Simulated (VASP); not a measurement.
# Co3Sn2S2: cell size against the level of theory

Aim: relax Co3Sn2S2 at several levels and hold each cell against experiment. The levels: LDA, PBEsol, r2SCAN, r2SCAN + rVV10 and SCAN. The start is a cell from a database of measured crystal structures.

Method: LDA, spin-polarised from a ferromagnetic start; plane waves and PAW (Co, Sn_d, S), in the first sound run; inputs show where later runs differ, in VASP 6.6.1.

**What experiment says.**

“Unusual exchange couplings and intermediate temperature Weyl state in Co3Sn2S2” (2021, arxiv:2102.07050) reports for Co3Sn2S2, rhombohedral shandite-type, by neutron powder diffraction, Rietveld (polycrystalline, solid-state reaction, 10 K): lattice constant a (a, hexagonal setting) 5.359 ± 0.003 Å; lattice constant c (c, hexagonal setting) 13.115 ± 0.002 Å.

### 1. Set-up

Before any relaxation, the start is as follows. It takes space group R-3m (No. 166, trigonal). The conventional cell has a = 5.357 Å, b = 5.357 Å, c = 13.127 Å, α = 90.00°, β = 90.00°, γ = 120.00°. Nearest to Co lie 2 S at 2.17 Å. Nearest to Sn lie 6 Co at 2.68 Å and 2 S at 2.85 Å. Sn has 6 Co at 2.68 Å and 6 S at 3.16 Å nearest. S has 3 Co at 2.17 Å and 4 Sn at 2.85 to 3.16 Å nearest. Farther neighbours and most contacts between anions are not listed.

### 2. Relaxation with LDA

The start need not lie at this functional's minimum. ISIF = 3 frees volume, shape and positions, and EDIFFG sets the threshold on forces and stress at which the search stops. LDA, the lowest rung, knows the local density alone.

INCAR reads:

```
SYSTEM = Co3Sn2S2
PREC = Accurate
ENCUT = 520
EDIFF = 1E-06
NELM = 100
ISMEAR = -1
SIGMA = 0.05
LREAL = .FALSE.
ALGO = Normal
GGA = CA
NBANDS = 49
ISPIN = 2
MAGMOM = 2 2 2 0 0 0 0
LASPH = .TRUE.
LMAXMIX = 4
LORBIT = 11
LWAVE = .FALSE.
LCHARG = .FALSE.
KPAR = 8
IBRION = 2
NSW = 60
ISIF = 3
EDIFFG = -0.01
```

POSCAR reads:

```
Co3Sn2S2
1.0
    2.6786950000      1.5465452793      4.3758000000
   -2.6786950000      1.5465452793      4.3758000000
    0.0000000000     -3.0930905587      4.3758000000
Co Sn S
3 2 2
Direct
    0.0000000000      0.0000000000      0.5000000000
    0.5000000000      0.0000000000      0.0000000000
    0.0000000000      0.5000000000      0.0000000000
    0.5000000000      0.5000000000      0.5000000000
    0.0000000000      0.0000000000      0.0000000000
    0.2830000000      0.2830000000      0.2830000000
    0.7170000000      0.7170000000      0.7170000000
```

KPOINTS reads:

```
Automatic mesh
0
Gamma
5 5 5
0 0 0
```

The projector-augmented-wave data sets are Co, Sn_d and S (PBE family, release 64).

The run is started by

```sh
mpirun -np 8 vasp_std
```

Output:

```text
[banner, memory and clock lines left out]
running    8 mpi-ranks, on    1 nodes
 distrk:  each k-point on    1 cores,    8 groups
 distr:  one band on    1 cores,    1 groups

 POSCAR found type information on POSCAR CoSnS
 POSCAR found :  3 types and       7 ions
|                                                                             |
|           W    W    AA    RRRRR   N    N  II  N    N   GGGG   !!!           |
|           W    W   A  A   R    R  NN   N  II  NN   N  G    G  !!!           |
|           W    W  A    A  R    R  N N  N  II  N N  N  G       !!!           |
|           W WW W  AAAAAA  RRRRR   N  N N  II  N  N N  G  GGG   !            |
|           WW  WW  A    A  R   R   N   NN  II  N   NN  G    G                |
|           W    W  A    A  R    R  N    N  II  N    N   GGGG   !!!           |
|                                                                             |
|     For optimal performance we recommend to set                             |
|       NCORE = 2 up to number-of-cores-per-socket                            |
|     NCORE specifies how many cores store one orbital (NPAR=cpu/NCORE).      |
|     This setting can greatly improve the performance of VASP for DFT.       |
|     The default, NCORE=1 might be grossly inefficient on modern             |
|     multi-core architectures or massively parallel machines. Do your        |
|     Unfortunately you need to use the default for GW and RPA                |
|     calculations (for HF NCORE is supported but not extensively tested      |
|     yet).                                                                   |
|                                                                             |

|                                                                             |
|               ----> ADVICE to this user running VASP <----                  |
|                                                                             |
|     You enforced a specific xc type in the INCAR file but a different       |
|     [... a line on the potential file left out ...]
|     I HOPE YOU KNOW WHAT YOU ARE DOING!                                     |
|                                                                             |

 LDA part: xc-table for (Slater(with rela. corr.)+CA(PZ))
 , standard interpolation
 POSCAR, INCAR and KPOINTS ok, starting setup
 FFT: planning ... GRIDC
 FFT: planning ... GRID_SOFT
 FFT: planning ... GRID
 WAVECAR not read
 entering main loop
       N       E                     dE             d eps       ncg     rms          rms(c)
DAV:   1     0.676282529187E+03    0.67628E+03   -0.28702E+04  3900   0.194E+03
DAV:   2     0.666962406409E+02   -0.60959E+03   -0.57445E+03  3724   0.516E+02
DAV:   3    -0.418492945598E+02   -0.10855E+03   -0.10331E+03  3960   0.191E+02
DAV:   4    -0.488007703794E+02   -0.69515E+01   -0.68525E+01  4402   0.505E+01
DAV:   5    -0.490208358908E+02   -0.22007E+00   -0.21985E+00  4656   0.872E+00    0.238E+01
DAV:   6    -0.559581631179E+02   -0.69373E+01   -0.40045E+01  4268   0.753E+01    0.281E+01
DAV:   7    -0.462248368629E+02    0.97333E+01   -0.22268E+01  4392   0.646E+01    0.652E+00
DAV:   8    -0.462034020675E+02    0.21435E-01   -0.22551E+00  4478   0.796E+00    0.285E+00
DAV:   9    -0.461769194934E+02    0.26483E-01   -0.25765E-01  4630   0.470E+00    0.128E+00
DAV:  10    -0.461748775027E+02    0.20420E-02   -0.24768E-02  4662   0.101E+00    0.695E-01
DAV:  11    -0.461732485167E+02    0.16290E-02   -0.38079E-03  4797   0.379E-01    0.268E-01
DAV:  12    -0.461733107134E+02   -0.62197E-04   -0.70465E-04  5046   0.190E-01    0.103E-01
DAV:  13    -0.461733853536E+02   -0.74640E-04   -0.85799E-05  4966   0.843E-02    0.828E-02
DAV:  14    -0.461734450838E+02   -0.59730E-04   -0.47443E-05  4679   0.621E-02    0.509E-02
DAV:  15    -0.461735114145E+02   -0.66331E-04   -0.91667E-05  4653   0.924E-02    0.395E-02
DAV:  16    -0.461735316344E+02   -0.20220E-04   -0.35461E-05  5159   0.434E-02    0.251E-02
DAV:  17    -0.461735455225E+02   -0.13888E-04   -0.22552E-05  3950   0.482E-02    0.127E-02
DAV:  18    -0.461735476527E+02   -0.21303E-05   -0.11151E-05  4490   0.236E-02    0.270E-03
DAV:  19    -0.461735477471E+02   -0.94406E-07   -0.10575E-06  2226   0.644E-03
   1 F= -.46173548E+02 E0= -.46152258E+02  d E =-.461735E+02  mag=     0.6574
 curvature:   0.00 expect dE= 0.000E+00 dE for cont linesearch  0.000E+00
 trial: gam= 0.00000 g(F)=  0.894E-01 g(S)=  0.730E+00 ort = 0.000E+00 (trialstep = 0.100E+01)
 search vector abs. value=  0.819E+00
 bond charge predicted
       N       E                     dE             d eps       ncg     rms          rms(c)
DAV:   1    -0.582637524717E+02   -0.12090E+02   -0.17336E+02  4210   0.129E+02    0.300E+01
DAV:   2    -0.643343030982E+02   -0.60706E+01   -0.77496E+01  4304   0.121E+02    0.323E+01
DAV:   3    -0.465368583382E+02    0.17797E+02   -0.44847E+01  4301   0.999E+01    0.763E+00
DAV:   4    -0.462575152761E+02    0.27934E+00   -0.74163E+00  4492   0.146E+01    0.469E+00
DAV:   5    -0.460926373971E+02    0.16488E+00   -0.41662E-01  5295   0.578E+00    0.277E+00
DAV:   6    -0.460654135402E+02    0.27224E-01   -0.17881E-01  5371   0.213E+00    0.897E-01
DAV:   7    -0.460567822482E+02    0.86313E-02   -0.28841E-02  4082   0.113E+00    0.565E-01
DAV:   8    -0.460551275629E+02    0.16547E-02   -0.82467E-03  5023   0.403E-01    0.281E-01
DAV:   9    -0.460547664137E+02    0.36115E-03   -0.80399E-04  5197   0.192E-01    0.150E-01
DAV:  10    -0.460546769643E+02    0.89449E-04   -0.38253E-04  5056   0.106E-01    0.566E-02
DAV:  11    -0.460546796065E+02   -0.26423E-05   -0.69419E-05  4594   0.652E-02    0.380E-02
DAV:  12    -0.460546797366E+02   -0.13002E-06   -0.74204E-06  4555   0.167E-02
   2 F= -.46054680E+02 E0= -.46035284E+02  d E =0.118868E+00  mag=     0.0060
[...]
3 F= -.46371453E+02 E0= -.46348587E+02  d E =-.197905E+00  mag=     0.0004
[...]
4 F= -.46371524E+02 E0= -.46348719E+02  d E =-.197976E+00  mag=     0.0003
[...]
5 F= -.46373963E+02 E0= -.46351123E+02  d E =-.243965E-02  mag=     0.0002
 trial-energy change:   -0.002440  1 .order   -0.002459   -0.003859   -0.001059
 step:   1.2521(harm=  1.2315)  dis= 0.01033  next Energy=   -46.374175 (dE=-0.265E-02)
 bond charge predicted
       N       E                     dE             d eps       ncg     rms          rms(c)
DAV:   1    -0.463756661380E+02   -0.17022E-02   -0.42017E-02  4758   0.168E+00    0.314E-01
DAV:   2    -0.463769618731E+02   -0.12957E-02   -0.14575E-02  4659   0.147E+00    0.415E-01
DAV:   3    -0.463743409941E+02    0.26209E-02   -0.59774E-03  4308   0.105E+00    0.100E-01
DAV:   4    -0.463741719548E+02    0.16904E-03   -0.68035E-04  4990   0.199E-01    0.341E-02
DAV:   5    -0.463741550671E+02    0.16888E-04   -0.60634E-05  5045   0.701E-02    0.128E-02
DAV:   6    -0.463741542542E+02    0.81284E-06   -0.18931E-05  4440   0.281E-02    0.698E-03
DAV:   7    -0.463741541579E+02    0.96270E-07   -0.10435E-06  2481   0.758E-03
   6 F= -.46374154E+02 E0= -.46351299E+02  d E =-.263042E-02  mag=     0.0001
 curvature:  -0.62 expect dE=-0.204E-05 dE for cont linesearch -0.954E-06
 trial: gam= 0.00000 g(F)=  0.713E-07 g(S)=  0.323E-05 ort =-0.820E-04 (trialstep = 0.965E+00)
 search vector abs. value=  0.330E-05
 reached required accuracy - stopping structural energy minimisation
```

Elapsed: 2.7 min, on 8 MPI ranks of AMD EPYC 7R43, shared host; peak memory 2.6 GiB; 21 min of CPU time.

Lines that name or quote the potential files are left out of all logs, and their timing lines are given in words.

Parts of OUTCAR (step 2):

```text
ion  position               nearest neighbor table
   1  0.000  0.000  0.500-   6 2.17   7 2.17   4 2.68   4 2.68   3 2.68   2 2.68   2 2.68   3 2.68
                             5 2.68   5 2.68
   2  0.500  0.000  0.000-   6 2.17   7 2.17   3 2.68   3 2.68   1 2.68   4 2.68   1 2.68   4 2.68
                             5 2.68   5 2.68
   3  0.000  0.500  0.000-   6 2.17   7 2.17   2 2.68   2 2.68   1 2.68   1 2.68   4 2.68   4 2.68
                             5 2.68   5 2.68
   4  0.500  0.500  0.500-   1 2.68   1 2.68   2 2.68   2 2.68   3 2.68   3 2.68   6 2.85   7 2.85

  LATTYP: Found a trigonal (rhomboedric) cell.
 ALAT       =     5.3586224763
 COS(alpha) =     0.5002299723

 Subroutine GETGRP returns: Found 12 space group operations
 (whereof 12 operations were pure point group operations)

The static configuration has the point symmetry D_3d.

 Found     19 irreducible k-points:

   k-points           NKPTS =     19   k-points in BZ     NKDIM =     19   number of bands    NBANDS=     49

   dimension x,y,z NGX =    40 NGY =   40 NGZ =   40
   dimension x,y,z NGXF=    80 NGYF=   80 NGZF=   80

   ENCUT  =  520.0 eV  38.22 Ry    6.18 a.u.   9.96  9.96  9.96*2*pi/ulx,y,z

   NELECT =      67.0000    total number of electrons

 k-points in reciprocal lattice and weights: Automatic mesh
   0.00000000  0.00000000  0.00000000       0.008
   0.20000000  0.00000000  0.00000000       0.048
   0.40000000  0.00000000  0.00000000       0.048
   0.20000000  0.20000000  0.00000000       0.048
   0.40000000  0.20000000  0.00000000       0.096
  -0.40000000  0.20000000 -0.00000000       0.096
  -0.20000000  0.20000000  0.00000000       0.048
   0.40000000  0.40000000  0.00000000       0.048
  -0.40000000  0.40000000  0.00000000       0.048
[...]
0.40000000  0.40000000  0.40000000       0.016
  -0.40000000  0.40000000  0.40000000       0.048

 average (electrostatic) potential at core
       1 -77.5695       2 -77.5695       3 -77.5695       4 -96.3202       5 -96.4162
       6 -82.1851       7 -82.1851

 E-fermi :  10.3872

 spin component 1
 k-point     1 :       0.0000    0.0000    0.0000
  band No.  band energies     occupation
    ...
     30       8.8824      1.00000
     31       9.3971      1.00000
     32       9.4864      1.00000
     33       9.4864      1.00000
     34      10.3142      0.81144
     35      10.5198      0.06583
     36      10.5198      0.06583
     37      10.7158      0.00139
     38      11.2434      0.00000
     39      13.9198      0.00000
    ...

 k-point     2 :       0.2000    0.0000    0.0000
  band No.  band energies     occupation
    ...
     29       8.9901      1.00000
     30       9.1371      1.00000
     31       9.3729      1.00000
     32       9.5320      1.00000
     33       9.5687      1.00000
     34      10.4413      0.25301
     35      10.4994      0.09577
     36      10.6992      0.00195
     37      11.4275      0.00000
     38      11.6078      0.00000
    ...

 k-point     3 :       0.4000    0.0000    0.0000
  band No.  band energies     occupation
    ...
     29       9.1479      1.00000
     30       9.2812      1.00000
     31       9.4204      1.00000
     32       9.4376      1.00000
     33       9.8677      0.99997
     34      10.3976      0.44804
     35      10.7422      0.00082
     36      11.1912      0.00000
     37      11.4539      0.00000
     38      12.7813      0.00000
    ...

 k-point     4 :       0.2000    0.2000    0.0000
  band No.  band energies     occupation
    ...
     30       9.2763      1.00000
     31       9.3754      1.00000
     32       9.5110      1.00000
     33       9.5562      1.00000
     34      10.3066      0.83361
     35      10.8480      0.00010
     36      11.0981      0.00000
     37      11.3591      0.00000
     38      11.8060      0.00000
     39      12.8288      0.00000
    ...

 k-point     5 :       0.4000    0.2000    0.0000
  band No.  band energies     occupation
    ...
     30       9.2892      1.00000
     31       9.3262      1.00000
     32       9.5667      1.00000
     33       9.7399      1.00000
     34      10.2763      0.90184
     35      10.9404      0.00002
     36      11.6102      0.00000
     37      11.9939      0.00000
     38      12.3790      0.00000
     39      12.9654      0.00000
    ...

 k-point     6 :      -0.4000    0.2000   -0.0000
  band No.  band energies     occupation
    ...
     30       9.2134      1.00000
     31       9.4810      1.00000
     32       9.5375      1.00000
     33       9.8199      0.99999
     34      10.2916      0.87116
     35      10.7518      0.00068
     36      11.4475      0.00000
     37      12.3580      0.00000
     38      12.7693      0.00000
     39      13.5331      0.00000
    ...

  Total        0.0152966      0.0152966      0.0003674     -0.0000000     -0.0000000      0.0000000
  in kB        0.2398514      0.2398514      0.0057602     -0.0000000     -0.0000000      0.0000000
  external PRESSURE =       0.1618210 kB  Pullay stress =       0.0000000 kB

  energy-cutoff  :      520.00
  volume of cell :      102.18
      direct lattice vectors                 reciprocal lattice vectors
     2.622334697  1.514005643  4.289393127     0.190669788  0.110083253  0.077711071
    -2.622334697  1.514005643  4.289393127    -0.190669788  0.110083253  0.077711071
    -0.000000000 -3.028011287  4.289393127     0.000000000 -0.220166507  0.077711071

 POSITION                                       TOTAL-FORCE (eV/Angst)
 -----------------------------------------------------------------------------------
     -0.00000     -1.51401      2.14470         0.000000      0.000000      0.000000
      1.31117     -2.27101      6.43409         0.000000      0.000000      0.000000
     -1.31117     -2.27101      6.43409         0.000000      0.000000      0.000000
     -0.00000     -0.00000      6.43409        -0.000000     -0.000000      0.000000
     -0.00000     -3.02801      4.28939         0.000000      0.000000      0.000000
     -0.00000     -0.00000      3.63188         0.000000      0.000000     -0.000859
     -0.00000     -0.00000      9.23630        -0.000000     -0.000000      0.000859
 -----------------------------------------------------------------------------------
    total drift:                               -0.000000      0.000000      0.000000

  FREE ENERGIE OF THE ION-ELECTRON SYSTEM (eV)
  ---------------------------------------------------
  free  energy   TOTEN  =       -46.3741541579 eV

  energy  without entropy=      -46.3284443441  energy(sigma->0) =      -46.35129925

 reached required accuracy - stopping structural energy minimisation

 total charge
# of ion       s       p       d       tot
------------------------------------------
    1        0.427   0.592   7.574   8.592
    2        0.427   0.592   7.574   8.592
    3        0.427   0.592   7.574   8.592
    4        1.169   1.112  10.074  12.355
    5        1.162   1.094  10.065  12.321
    6        1.334   2.342   0.000   3.676
    7        1.334   2.342   0.000   3.676
--------------------------------------------------
tot          6.278   8.666  42.859  57.804

 magnetization (x)
# of ion       s       p       d       tot
------------------------------------------
    1       -0.000  -0.000   0.000   0.000
    2       -0.000  -0.000   0.000   0.000
    3       -0.000  -0.000   0.000   0.000
    4        0.000  -0.000  -0.000  -0.000
    5        0.000  -0.000  -0.000  -0.000
    6       -0.000   0.000   0.000   0.000
    7       -0.000   0.000   0.000   0.000
--------------------------------------------------
tot          0.000  -0.000   0.000   0.000

[... 6 further parts left out ...]
```

CONTCAR:

```
Co3Sn2S2
   1.00000000000000
     2.6223346970893928    1.5140056432439051    4.2893931274702108
    -2.6223346970893928    1.5140056432439051    4.2893931274702108
    -0.0000000000000000   -3.0280112865837401    4.2893931274695118
  Co              Sn              S
     3     2     2
Direct
     0.0000000000000000    0.0000000000000000    0.5000000000000000
     0.5000000000000000    0.0000000000000000    1.0000000000000000
     0.0000000000000000    0.5000000000000000    1.0000000000000000
     0.5000000000000000    0.5000000000000000    0.5000000000000000
     0.0000000000000000    0.0000000000000000    1.0000000000000000
     0.2822373161100644    0.2822373161100644    0.2822373161100670
     0.7177626838899356    0.7177626838899356    0.7177626838899329
```

The moments of the start collapse, so the state is non-magnetic; other starts or orders were not tried. The k-mesh is coarse for a metal. The PAW data sets were made with PBE, though LDA sets exist; this is a small mismatch. The run keeps the 12 symmetry operations of its start, so it cannot find a distortion of lower symmetry.

Relaxation path:

| step | energy less that of the first step (eV) | largest force (eV/Å) | pressure (GPa) | volume (Å³) |
| --- | --- | --- | --- | --- |
| 1 | 0.0000 | 0.9626 | -8.73 | 108.77 |
| 2 | 0.1189 | 1.9443 | 13.76 | 95.97 |
| 3 | -0.1979 | 0.1513 | -0.46 | 102.77 |
| 4 | -0.1980 | 0.1775 | -0.21 | 102.65 |
| 5 | -0.2004 | 0.0501 | -0.05 | 102.31 |
| 6 | -0.2006 | 0.0009 | 0.02 | 102.18 |

| conventional cell, symmetrised | before | after | change |
| --- | --- | --- | --- |
| a (Å) | 5.357 | 5.245 | -2.1 % |
| b (Å) | 5.357 | 5.245 | -2.1 % |
| c (Å) | 13.127 | 12.868 | -2.0 % |
| volume (Å³/atom) | 15.54 | 14.60 | -6.1 % |

Final coordinates:

```xyz
7
Lattice="2.6223 1.5140 4.2894 -2.6223 1.5140 4.2894 0.0000 -3.0280 4.2894" Properties=species:S:1:pos:R:3 pbc="T T T"
Co    0.0000   -1.5140    2.1447
Co    1.3112    0.7570    2.1447
Co   -1.3112    0.7570    2.1447
Sn    0.0000    0.0000    6.4341
Sn    0.0000    0.0000    0.0000
S     0.0000    0.0000    3.6319
S     0.0000    0.0000    9.2363
```

Numbers from this step:

```
electrons                       : 67
bands                           : 49
irreducible k-points            : 19
symmetry operations             : 12
free energy (TOTEN)             : -46.37 eV
energy at zero smearing         : -46.35 eV
Fermi energy                    : 10.39 eV
pressure                        : 0.01618 GPa
metallic                        : yes
SCF cycles over all ionic steps : 62
```

The spin moment in the PAW sphere vanishes on all atoms.

It ends with a largest force of 0.001 eV/Å and a pressure of 0.02 GPa. The volume lies -6.1 % from that of the database's start, which holds the thermal and zero-point expansion of its experiment. LDA is known to overbind. The conventional cell has a = 5.245 and c = 12.868 Å. The moments are lost on the way, which shrinks a magnet's cell; a magnetic solution may have been missed.

(Part 1 of 3 ends here.)

[Lines on the potential files, build, host, timing and source positions are cut from VASP's logs without a mark.]

[Logs are printed without paths, hosts, clocks, repeated set-up lines and the standing remarks that a program may print on its own settings, such as how far it seeks lower states.]

[Hosts, paths, dates, database ids (printed as entryN), source tags and the programs' standing remarks are cut or masked in the printed files.]

[A measured line is paired with the nearest computed mode of its activity, which favours agreement.]

[In band tables of VASP the shares of atoms and orbitals are scaled to a sum of 1 inside the atoms' spheres.]
